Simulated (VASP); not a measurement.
# MnAu (Pm-3m) in VASP: further runs

Runs on MnAu. Level: PBEsol. Tasks: relaxation of the atoms.

Program: VASP 6.6.1. These are calculated values, not measurements. Logs are shortened: lines on timing, memory, paths and dates and some standing lists are left out, and cuts for length are marked.

**1. The cell of the first run**

Symmetry: Pm-3m, No. 221, cubic system. The conventional cell has a = 2.546 Å, b = 2.546 Å, c = 2.546 Å, α = 90.00°, β = 90.00°, γ = 90.00°. Mn (site symmetry m-3m) has 8 Au at 2.20 Å and 6 Mn at 2.55 Å within 2.9 Å. Within 2.9 Å of Au (site symmetry m-3m) lie 8 Mn at 2.20 Å and 6 Au at 2.55 Å.

**2. Relaxation of the atoms, PBEsol, collinear spin, ferromagnetic start**

INCAR reads:

```
  PREC = Accurate
  ENCUT = 450
  EDIFF = 1E-7
  ISMEAR = -1
  SIGMA = 0.05
  LREAL = False
  LASPH = True
  NELM = 200
  ALGO = Normal
  ISIF = 2
  LWAVE = False
  LCHARG = False
  ISPIN = 2
  MAGMOM = 4 0
  LORBIT = 11
  LMAXMIX = 4
  GGA = PS
  IBRION = 2
  NSW = 50
  EDIFFG = -0.01
  GGA_COMPAT = False
  NELMIN = 4
```

KPOINTS reads:

```
Automatic mesh
0
Gamma
  11 11 11
```

POSCAR reads:

```
MnAu
1.0
    2.5459992674      0.0000000000      0.0000000000
    0.0000000000      2.5459992674      0.0000000000
    0.0000000000      0.0000000000      2.5459992674
Mn Au
1 1
Direct
    0.5000000000      0.5000000000      0.5000000000
    0.0000000000      0.0000000000      0.0000000000
```

Potentials or basis: VASP PAW PBE potentials, release 64 (Mn_pv, Au).

The run is started by

```
> cat potpaw_PBE.64/Mn_pv/POTCAR potpaw_PBE.64/Au/POTCAR > POTCAR
> mpirun -np 1 vasp_std > vasp.out
```

OUTCAR:

```text
PREC = Accurate
   ENCUT = 450
   EDIFF = 1E-7
   ISMEAR = -1
   LREAL = False
   LASPH = True
   NELM = 200
   ISIF = 2
   ISPIN = 2
   LORBIT = 11
   GGA = PS
   IBRION = 2
   NSW = 50
   EDIFFG = -0.01
   NELMIN = 4

 ion  position               nearest neighbor table
   1  0.500  0.500  0.500-   2 2.20   2 2.20   2 2.20   2 2.20   2 2.20   2 2.20   2 2.20   2 2.20

   2  0.000  0.000  0.000-   1 2.20   1 2.20   1 2.20   1 2.20   1 2.20   1 2.20   1 2.20   1 2.20

  LATTYP: Found a simple cubic cell.
 ALAT       =     2.5459992674

  Lattice vectors:

 A1 = (   2.5459992674,   0.0000000000,   0.0000000000)
 A2 = (   0.0000000000,   2.5459992674,   0.0000000000)
 A3 = (   0.0000000000,   0.0000000000,   2.5459992674)

Analysis of symmetry for initial positions (statically):
=====================================================================
 Subroutine PRICEL returns:
 Original cell was already a primitive cell.

 Routine SETGRP: Setting up the symmetry group for a
 simple cubic supercell.

 Subroutine GETGRP returns: Found 48 space group operations
 (whereof 48 operations were pure point group operations)
 out of a pool of 48 trial point group operations.

The static configuration has the point symmetry O_h .

Analysis of symmetry for dynamics (positions and initial velocities):
=====================================================================
 Subroutine PRICEL returns:
 Original cell was already a primitive cell.

 Routine SETGRP: Setting up the symmetry group for a
 simple cubic supercell.

 Subroutine GETGRP returns: Found 48 space group operations
 (whereof 48 operations were pure point group operations)
 out of a pool of 48 trial point group operations.

The dynamic configuration has the point symmetry O_h .

Analysis of structural, dynamic, and magnetic symmetry:
=====================================================================
 Subroutine PRICEL returns:
 Original cell was already a primitive cell.

 Routine SETGRP: Setting up the symmetry group for a
 simple cubic supercell.

 Subroutine GETGRP returns: Found 48 space group operations
 (whereof 48 operations were pure point group operations)
 out of a pool of 48 trial point group operations.

The overall configuration has the point symmetry O_h .

 Subroutine INISYM returns: Found 48 space group operations
 (whereof 48 operations are pure point group operations),
 and found     1 'primitive' translations

----------------------------------------------------------------------------------------

                                     Primitive cell

  volume of cell :      16.5035

  direct lattice vectors                    reciprocal lattice vectors
     2.545999267  0.000000000  0.000000000     0.392773090  0.000000000  0.000000000
     0.000000000  2.545999267  0.000000000     0.000000000  0.392773090  0.000000000
     0.000000000  0.000000000  2.545999267     0.000000000  0.000000000  0.392773090

  length of vectors
     2.545999267  2.545999267  2.545999267     0.392773090  0.392773090  0.392773090

  position of ions in fractional coordinates (direct lattice)
     0.500000000  0.500000000  0.500000000
     0.000000000  0.000000000  0.000000000

  ion indices of the primitive-cell ions
   primitive index   ion index
                 1           1
                 2           2

----------------------------------------------------------------------------------------

 KPOINTS: Automatic mesh

Automatic generation of k-mesh.
 Grid dimensions read from file:
 generate k-points for:   11   11   11

 Generating k-lattice:

  Cartesian coordinates                     Fractional coordinates (reciprocal lattice)
     0.035706645  0.000000000  0.000000000     0.090909091  0.000000000  0.000000000
     0.000000000  0.035706645  0.000000000     0.000000000  0.090909091  0.000000000
     0.000000000  0.000000000  0.035706645     0.000000000  0.000000000  0.090909091

  Length of vectors
     0.035706645  0.035706645  0.035706645

  Shift w.r.t. Gamma in fractional coordinates (k-lattice)
     0.000000000  0.000000000  0.000000000

 Subroutine IBZKPT returns following result:
 ===========================================

 Found     56 irreducible k-points:

 Following reciprocal coordinates:
            Coordinates               Weight
  0.000000  0.000000  0.000000      1.000000
  0.090909  0.000000  0.000000      6.000000
  0.181818  0.000000  0.000000      6.000000
  0.272727  0.000000  0.000000      6.000000
  0.363636  0.000000  0.000000      6.000000
  0.454545  0.000000  0.000000      6.000000
[... 16 lines left out ...]
  0.181818  0.090909  0.090909     24.000000
  0.272727  0.090909  0.090909     24.000000
 [... further k-points ...]
   k-points           NKPTS =     56   k-points in BZ     NKDIM =     56   number of bands    NBANDS=     18
   number of dos      NEDOS =    301   number of ions     NIONS =      2
   total plane-waves  NPLWV =   5832
   dimension x,y,z NGX =    18 NGY =   18 NGZ =   18
   dimension x,y,z NGXF=    36 NGYF=   36 NGZF=   36
   ions per type =               1   1
   NGX,Y,Z   is equivalent  to a cutoff of  11.75, 11.75, 11.75 a.u.
   NGXF,Y,Z  is equivalent  to a cutoff of  23.51, 23.51, 23.51 a.u.
 SYSTEM =  unknown system
   PREC   = accura    normal or accurate (medium, high low for compatibility)
   ISTART =      0    job   : 0-new  1-cont  2-samecut
   ICHARG =      2    charge: 1-file 2-atom 10-const
   ISPIN  =      2    spin polarized calculation?
   LNONCOLLINEAR =      F non collinear calculations
   LSORBIT =      F    spin-orbit coupling
   LASPH  =      T    aspherical Exc in radial PAW
   ENCUT  =  450.0 eV  33.07 Ry    5.75 a.u.   4.40  4.40  4.40*2*pi/ulx,y,z
   NELM   =    200;   NELMIN=  4; NELMDL= -5     # of ELM steps
   EDIFF  = 0.1E-06   stopping-criterion for ELM
   LREAL  =      F    real-space projection
   EDIFFG = -.1E-01   stopping-criterion for IOM
   NSW    =     50    number of steps for IOM
   IBRION =      2    ionic relax: 0-MD 1-quasi-New 2-CG
   NFREE  =      1    steps in history (QN), initial steepest desc. (CG)
   ISIF   =      2    stress and relaxation
   ISYM   =      2    0-nonsym 1-usesym 2-fastsym
   POTIM  = 0.5000    time-step for ionic-motion
   TEBEG  =    0.0;   TEEND  =   0.0 temperature during run
   PSTRESS=    0.0 pullay stress
   NELECT =      24.0000    total number of electrons
   NUPDOWN=      -1.0000    fix difference up-down
   EMIN   =  10.00;   EMAX   =-10.00  energy-range for DOS
   EFERMI =   0.00;   METHOD = LEGACY
   ISMEAR =    -1;   SIGMA  =   0.05  broadening in eV -4-tet -1-fermi 0-gaus
   EFERMI_NEDOS =   21; number of points for ismear=-14 and -15
   IALGO  =     38    algorithm
   IMIX   =      4    mixing-type and parameters
     AMIX     =   0.40;   BMIX     =  1.00
     AMIX_MAG =   1.60;   BMIX_MAG =  1.00
  volume/ion in A,a.u.               =       8.25        55.69
  Fermi-wavevector in a.u.,A,eV,Ry     =   1.854757  3.504982 46.805712  3.440123
  Thomas-Fermi vector in A             =   2.904005
   LORBIT       =     11    0 simple, 1 ext, 2 COOP (PROOUT), +10 PAW based schemes
   GGA     = PS    functional components
   LHFCALC =     F    Hartree Fock is set to
   AEXX    =    0.0000 exact exchange contribution
   IVDW    =     0    specifies the selected vdW correction
   LEPSILON=     F    determine dielectric tensor
   LRPA    =     F    only Hartree local field effects (RPA)
 conjugate gradient relaxation of ions
 spin polarized calculation
  energy-cutoff  :      450.00
  volume of cell :       16.50
 maximum number of plane-waves:       370
 NGX is ok and might be reduce to    18
   NGX =  9   NGY =  9   NGZ =  9

 number of electron      24.0000012 magnetization       0.0010675

 number of electron      24.0000012 magnetization      -0.0000044

 Free energy of the ion-electron system (eV)
  ---------------------------------------------------
  ext. energy  EPLUGINS =         0.00000000
  ---------------------------------------------------
  free energy    TOTEN  =        -3.80531960 eV

  energy without entropy =       -3.78936528  energy(sigma->0) =       -3.79734244

 E-fermi :  20.4810     XC(G=0): -16.7612

 val. band max:       20.4561385860   @ k =   0.1818   0.1818   0.0909
 cond. band min:      20.4985656613   @ k =   0.3636   0.0909   0.0909
 fundamental gap:      0.0424270753
 Fermi energy:        20.4809693606

 spin component 1

 k-point     1 :       0.0000    0.0000    0.0000
  band No.  band energies     occupation
      1     -27.2448      1.00000
      2     -27.2448      1.00000
      3     -27.2448      1.00000
      4       6.0167      1.00000
      5       7.6401      1.00000
      6       7.6401      1.00000
[... 10 lines left out ...]
     17      31.3536      0.00000
     18      40.2966      0.00000
[... 463 lines left out ...]
 k-point    24 :       0.2727    0.0909    0.0909
  band No.  band energies     occupation
      1     -27.5110      1.00000
      2     -27.2825      1.00000
      3     -27.2794      1.00000
      4       8.3277      1.00000
      5       8.9449      1.00000
      6      10.2886      1.00000
[... 10 lines left out ...]
     17      36.2406      0.00000
     18      39.7629      0.00000

 [... further k-points ...]

 spin component 2

 k-point     1 :       0.0000    0.0000    0.0000
  band No.  band energies     occupation
      1     -27.2448      1.00000
      2     -27.2448      1.00000
      3     -27.2448      1.00000
      4       6.0167      1.00000
      5       7.6401      1.00000
      6       7.6401      1.00000
[... 10 lines left out ...]
     17      31.3536      0.00000
     18      40.2965      0.00000
[... 463 lines left out ...]
 k-point    24 :       0.2727    0.0909    0.0909
  band No.  band energies     occupation
      1     -27.5110      1.00000
      2     -27.2825      1.00000
      3     -27.2794      1.00000
      4       8.3277      1.00000
      5       8.9449      1.00000
      6      10.2885      1.00000
[... 10 lines left out ...]
     17      36.2406      0.00000
     18      39.7629      0.00000

 [... further k-points ...]
[... 5 lines left out ...]
  --------------------------------------------------------------------------------------
  -------------------------------------------------------------------------------------
  Total       41.3270453     41.3270453     41.3270453      0.0000000      0.0000000     -0.0000000
  in kB     4012.0849086   4012.0849086   4012.0849086      0.0000000      0.0000000     -0.0000000
  external PRESSURE =    4012.0849086 kB  Pullay stress =       0.0000000 kB

 VOLUME and BASIS-vectors are now :
 -----------------------------------------------------------------------------
  energy-cutoff  :      450.00
  volume of cell :       16.50
      direct lattice vectors                 reciprocal lattice vectors
     2.545999267  0.000000000  0.000000000     0.392773090  0.000000000  0.000000000
     0.000000000  2.545999267  0.000000000     0.000000000  0.392773090  0.000000000
     0.000000000  0.000000000  2.545999267     0.000000000  0.000000000  0.392773090

 POSITION                                       TOTAL-FORCE (eV/Angst)
 -----------------------------------------------------------------------------------
      1.27300      1.27300      1.27300         0.000000      0.000000      0.000000
      0.00000      0.00000      0.00000         0.000000      0.000000      0.000000
 -----------------------------------------------------------------------------------
    total drift:                                0.000000     -0.000000      0.000000

  FREE ENERGIE OF THE ION-ELECTRON SYSTEM (eV)
  ---------------------------------------------------
  free  energy   TOTEN  =        -3.8053196039 eV

  energy  without entropy=       -3.7893652840  energy(sigma->0) =       -3.79734244

 reached required accuracy - stopping structural energy minimisation

 total charge

# of ion       s       p       d       tot
------------------------------------------
    1        0.533   6.726   6.002  13.261
    2        0.994   1.250   9.011  11.255
--------------------------------------------------
tot          1.527   7.975  15.013  24.516

 magnetization (x)

# of ion       s       p       d       tot
------------------------------------------
    1        0.000   0.000   0.000   0.000
    2        0.000  -0.000  -0.000  -0.000
--------------------------------------------------
tot          0.000  -0.000   0.000   0.000
```

Wall time 21 s (1 thread of AMD EPYC 9R45 (Zen 5), shared host); peak memory 0.11 GiB.

Results:

- Free energy: -3.8053 eV
- Pressure after relaxing: 401.2 GPa
- Band gap on the k mesh: zero (filled and empty bands overlap)
- Net moment: 0.00 μB per cell

Final structure:
```
CELL_PARAMETERS angstrom
2.54600 0.00000 0.00000
0.00000 2.54600 0.00000
0.00000 0.00000 2.54600
ATOMIC_POSITIONS crystal
Mn 0.50000 0.50000 0.50000
Au 0.00000 0.00000 0.00000
```

Caveat: the relaxation stopped at its first step, so nothing moved; the PAW data sets were made with another functional, which shifts forces and pressure a little; spin-orbit coupling is left out, which moves the levels of the heavy elements.

**3. Relaxation of the atoms, PBEsol, collinear spin, ferromagnetic start**

This run uses another cell than the first one, of 11.55 Å³/atom.

INCAR reads:

```
  ALGO = Normal
  EDIFF = 1E-7
  EDIFFG = -0.01
  ENCUT = 450
  GGA = PS
  GGA_COMPAT = F
  IBRION = 2
  ISIF = 2
  ISMEAR = -1
  ISPIN = 2
  LASPH = T
  LCHARG = F
  LMAXMIX = 4
  LORBIT = 11
  LREAL = F
  LWAVE = F
  MAGMOM = 4 0
  NELM = 200
  NELMIN = 4
  NSW = 50
  PREC = Accurate
  SIGMA = 0.05
```

KPOINTS reads:

```
k-points
0
Gamma
  11 11 11
```

POSCAR reads:

```
MnAu
1.0
    2.8481812270      0.0000000000      0.0000000000
    0.0000000000      2.8481812270      0.0000000000
    0.0000000000      0.0000000000      2.8481812270
Mn Au
1 1
Direct
    0.5000000000      0.5000000000      0.5000000000
    0.0000000000      0.0000000000      0.0000000000
```

Potentials or basis: VASP PAW PBE potentials, release 64 (Mn_pv, Au).

The run is started by

```
> cat potpaw_PBE.64/Mn_pv/POTCAR potpaw_PBE.64/Au/POTCAR > POTCAR
> mpirun -np 1 vasp_std > vasp.out
```

Run time: 23 s. Hardware: 1 thread of AMD EPYC 9R45 (Zen 5), shared host; peak memory 0.12 GiB.

The run converged. Its results:

* Free energy: -11.7675 eV
* Pressure after relaxing: 86.8 GPa
* Net moment: 3.22 μB per cell
* Site moments: Mn +2.97; Au +0.15 μB
* Valence electrons inside the program's atomic spheres: Mn 12.04; Au 10.27

Final structure:
```cif
data_structure
_symmetry_space_group_name_H-M 'P 1'
_symmetry_Int_Tables_number 1
_cell_length_a 2.8482
_cell_length_b 2.8482
_cell_length_c 2.8482
_cell_angle_alpha 90.000
_cell_angle_beta 90.000
_cell_angle_gamma 90.000
_cell_volume 23.10
loop_
_atom_site_label
_atom_site_type_symbol
_atom_site_fract_x
_atom_site_fract_y
_atom_site_fract_z
_atom_site_occupancy
Mn1 Mn 0.50000 0.50000 0.50000 1
Au1 Au 0.00000 0.00000 0.00000 1
```

Levels at points of the mesh, in eV from the Fermi level:
Spin up:
```tsv
k point	band 11	band 12	band 13	band 14	band 15	band 16	band 17	band 18
(0.00, 0.00, 0.00)	-1.81	-0.23	-0.23	-0.23	7.97	7.97	7.97	17.92
```
Spin down:
```tsv
k point	band 6	band 7	band 8	band 9	band 10	band 11	band 12	band 13	band 14	band 15
(0.00, 0.00, 0.00)	-8.68	-4.98	-4.98	-4.98	0.56	0.56	2.24	2.24	2.24	8.46
```

Caveat: the relaxation stopped at its first step, so nothing moved; the PAW data sets were made with another functional, which shifts forces and pressure a little; spin-orbit coupling is left out, which moves the levels of the heavy elements.
